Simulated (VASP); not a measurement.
# Li2HfN2 (P-3m1) in VASP: further runs, part 2 of 2

VASP 6.6.1. The steps go on from the part before.

### 3 Single point, r2SCAN

This run uses another cell than the first one, of 10.11 Å³/atom.

Contents of POSCAR:

```
Li2HfN2
1.0
    3.2656433091      0.0000000000      0.0000000000
   -1.6328216596      2.8281300676      0.0000000000
    0.0000000000      0.0000000000      5.4713826219
Li Hf N
2 1 2
Direct
    0.6666666667      0.3333333333      0.3827885700
    0.3333333333      0.6666666667      0.6172114300
    0.0000000000      0.0000000000      0.0000000000
    0.6666666667      0.3333333333      0.7793848600
    0.3333333333      0.6666666667      0.2206151400
```

Contents of INCAR.step1:

```
PREC = Accurate ; ENCUT = 520
ISMEAR = 0 ; SIGMA = 0.01
LREAL = False ; LASPH = True
NELM = 80 ; NBANDS = 21
GGA = PE ; ALGO = Normal
EDIFF = 1E-4 ; LWAVE = True
LCHARG = False
```

Contents of INCAR.step2:

```
PREC = Accurate ; ENCUT = 520
EDIFF = 1E-6 ; ISMEAR = 0
SIGMA = 0.01 ; LREAL = False
LASPH = True ; NELM = 80
ALGO = Normal ; ISIF = 2
LWAVE = False ; LCHARG = False
METAGGA = R2SCAN ; LMIXTAU = True
NBANDS = 21 ; ISTART = 1
```

Contents of KPOINTS:

```
regular mesh
0
Gamma
  6 6 3
```

Potentials or basis: VASP PAW PBE potentials, release 64 (Li_sv, Hf_pv, N).

The run is started by

```
cat potpaw_PBE.64/Li_sv/POTCAR potpaw_PBE.64/Hf_pv/POTCAR potpaw_PBE.64/N/POTCAR > POTCAR
cp INCAR.step1 INCAR
mpirun -np 1 vasp_std > vasp.out
cp INCAR.step2 INCAR
mpirun -np 1 vasp_std > vasp.out
```

Run time: 44 s. Hardware: 1 thread of Intel Xeon Platinum 8488C (Sapphire Rapids), shared host; peak memory 0.17 GiB.

The run converged. Its results:

```yaml
Free_energy: -75.3140 eV
Largest_force: 0.204 eV/Å
Band_gap_on_the_k_mesh: 2.34 eV (least direct gap 3.27 eV)
```

Forces in eV/Å, atoms in the order of the input:
```
Li   0.000  0.000 -0.085
Li   0.000  0.000  0.085
Hf   0.000  0.000  0.000
N    0.000  0.000  0.204
N    0.000  0.000 -0.204
```

Levels at points of the mesh, in eV from the valence-band top:
```tsv
k point	band 11	band 12	band 13	band 14	band 15	band 16
(0.00, 0.00, 0.00)	-0.39	0.00	0.00	3.88	3.88	4.37
(0.50, 0.00, 0.00)	-2.51	-1.40	-1.23	2.44	6.15	6.52
```

Caveat: the cutoff is under 1.25 times the usual one of these potentials, so pressure, stress and relaxed cells hold a basis-set (Pulay) error; the PAW data sets were made with another functional, which shifts forces and pressure a little; spin-orbit coupling is left out, which moves the levels of the heavy elements. A k mesh can miss the band edges.

### 4 Single point, r2SCAN

This run uses another cell than the first one, of 10.37 Å³/atom.

Changes to POSCAR since step 3:

```diff
@@ -2,5 +2,5 @@
 1.0
-    3.2656433091      0.0000000000      0.0000000000
-   -1.6328216596      2.8281300676      0.0000000000
-    0.0000000000      0.0000000000      5.4713826219
+    3.2936759532      0.0000000000      0.0000000000
+   -1.6468379817      2.8524070496      0.0000000000
+    0.0000000000      0.0000000000      5.5183495768
 Li Hf N
```

Contents of INCAR.step1:

```
SYSTEM = Li2HfN2
PREC = Accurate
ENCUT = 520
ISMEAR = 0
SIGMA = 0.01
LREAL = .FALSE.
LASPH = .TRUE.
NELM = 100
NBANDS = 21
GGA = PE
ALGO = Normal
EDIFF = 1E-4
LWAVE = .TRUE.
LCHARG = .FALSE.
```

Contents of INCAR.step2:

```
SYSTEM = Li2HfN2
PREC = Accurate
ENCUT = 520
EDIFF = 1E-6
ISMEAR = 0
SIGMA = 0.01
LREAL = .FALSE.
LASPH = .TRUE.
NELM = 100
ALGO = Normal
ISIF = 2
LWAVE = .FALSE.
LCHARG = .FALSE.
METAGGA = R2SCAN
LMIXTAU = .TRUE.
NBANDS = 21
ISTART = 1
```

Contents of KPOINTS:

```
regular mesh
0
G
  6 6 3
  0 0 0
```

The run is started by

```
cat potpaw_PBE.64/Li_sv/POTCAR potpaw_PBE.64/Hf_pv/POTCAR potpaw_PBE.64/N/POTCAR > POTCAR
cp INCAR.step1 INCAR
mpirun -np 1 vasp_std > vasp.out
cp INCAR.step2 INCAR
mpirun -np 1 vasp_std > vasp.out
```

Wall time 44 s (1 thread of Intel Xeon Platinum 8488C (Sapphire Rapids), shared host); peak memory 0.18 GiB.

It converged, with:

```yaml
Free_energy: -75.2608 eV
Largest_force: 0.402 eV/Å
Band_gap_on_the_k_mesh: 2.31 eV (least direct gap 3.23 eV)
```

Forces in eV/Å, atoms in the order of the input:
```
Li   0.000  0.000 -0.076
Li   0.000  0.000  0.076
Hf   0.000  0.000  0.000
N    0.000  0.000  0.402
N    0.000  0.000 -0.402
```

Levels at points of the mesh, in eV from the valence-band top:
```tsv
k point	band 11	band 12	band 13	band 14	band 15	band 16
(0.00, 0.00, 0.00)	-0.37	0.00	0.00	3.80	3.80	4.27
(0.50, 0.00, 0.00)	-2.44	-1.39	-1.21	2.40	5.99	6.34
```

Caveat: the cutoff is under 1.25 times the usual one of these potentials, so pressure, stress and relaxed cells hold a basis-set (Pulay) error; the PAW data sets were made with another functional, which shifts forces and pressure a little; spin-orbit coupling is left out, which moves the levels of the heavy elements.

### 5 Single point, r2SCAN

This run uses another cell than the first one, of 10.63 Å³/atom.

Changes to POSCAR since step 4:

```diff
@@ -2,5 +2,5 @@
 1.0
-    3.2936759532      0.0000000000      0.0000000000
-   -1.6468379817      2.8524070496      0.0000000000
-    0.0000000000      0.0000000000      5.5183495768
+    3.3212393766      0.0000000000      0.0000000000
+   -1.6606196934      2.8762776744      0.0000000000
+    0.0000000000      0.0000000000      5.5645303814
 Li Hf N
```

Contents of INCAR.step1:

```
PREC = Accurate
ENCUT = 520
ISMEAR = 0
SIGMA = 0.01
LREAL = False
LASPH = True
NELM = 80
NBANDS = 21
GGA = PE
ALGO = Normal
EDIFF = 1E-4
LWAVE = True
LCHARG = False
```

Contents of INCAR.step2:

```
PREC = Accurate
ENCUT = 520
EDIFF = 1E-6
ISMEAR = 0
SIGMA = 0.01
LREAL = False
LASPH = True
NELM = 80
ALGO = Normal
ISIF = 2
LWAVE = False
LCHARG = False
METAGGA = R2SCAN
LMIXTAU = True
NBANDS = 21
ISTART = 1
```

Contents of KPOINTS:

```
regular mesh
0
Gamma
  6 6 3
```

The run is started by

```
cat potpaw_PBE.64/Li_sv/POTCAR potpaw_PBE.64/Hf_pv/POTCAR potpaw_PBE.64/N/POTCAR > POTCAR
cp INCAR.step1 INCAR
mpirun -np 1 vasp_std > vasp.out
cp INCAR.step2 INCAR
mpirun -np 1 vasp_std > vasp.out
```

Run time: 59 s. Hardware: 1 thread of Intel Xeon Platinum 8488C (Sapphire Rapids), shared host; peak memory 0.19 GiB.

The run converged. Its results:

| Item | Value |
| --- | --- |
| Free energy | -75.1753 eV |
| Largest force | 0.578 eV/Å |
| Band gap on the k mesh | 2.28 eV (least direct gap 3.20 eV) |

Forces in eV/Å, atoms in the order of the input:
```
Li   0.000  0.000 -0.170
Li   0.000  0.000  0.170
Hf   0.000  0.000  0.000
N    0.000  0.000  0.578
N    0.000  0.000 -0.578
```

Levels at points of the mesh, in eV from the valence-band top:
| k point | band 11 | band 12 | band 13 | band 14 | band 15 | band 16 |
| --- | --- | --- | --- | --- | --- | --- |
| (0.00, 0.00, 0.00) | -0.35 | 0.00 | 0.00 | 3.72 | 3.72 | 4.16 |
| (0.50, 0.00, 0.00) | -2.38 | -1.38 | -1.20 | 2.36 | 5.84 | 6.17 |

Caveat: the cutoff is under 1.25 times the usual one of these potentials, so pressure, stress and relaxed cells hold a basis-set (Pulay) error; the PAW data sets were made with another functional, which shifts forces and pressure a little; spin-orbit coupling is left out, which moves the levels of the heavy elements. A k mesh can miss the band edges.

### 6 The runs side by side

| cell | gap on the mesh (eV) | largest force (eV/Å) |
| --- | --- | --- |
| a = 3.237, b = 3.237, c = 5.424 Å, angles 90.0, 90.0, 120.0°, 5 atoms | 2.37 | 0.01 |
| a = 3.266, b = 3.266, c = 5.471 Å, angles 90.0, 90.0, 120.0°, 5 atoms | 2.34 | 0.20 |
| a = 3.294, b = 3.294, c = 5.518 Å, angles 90.0, 90.0, 120.0°, 5 atoms | 2.31 | 0.40 |
| a = 3.321, b = 3.321, c = 5.565 Å, angles 90.0, 90.0, 120.0°, 5 atoms | 2.28 | 0.58 |

Alike in all rows: task single point; level r2SCAN; potentials or basis VASP PAW PBE potentials, release 64 (Li_sv, Hf_pv, N); no spin polarisation; k mesh 6 × 6 × 3; cutoff (eV) 520; smearing gaussian 0.01 eV.

Caveats: the cutoff is under 1.25 times the usual one of these potentials, so pressure, stress and relaxed cells hold a basis-set (Pulay) error; the PAW data sets were made with another functional, which shifts forces and pressure a little; spin-orbit coupling is left out, which moves the levels of the heavy elements.

Total energies depend on the potentials used, so only differences within one code and one set of settings carry meaning.
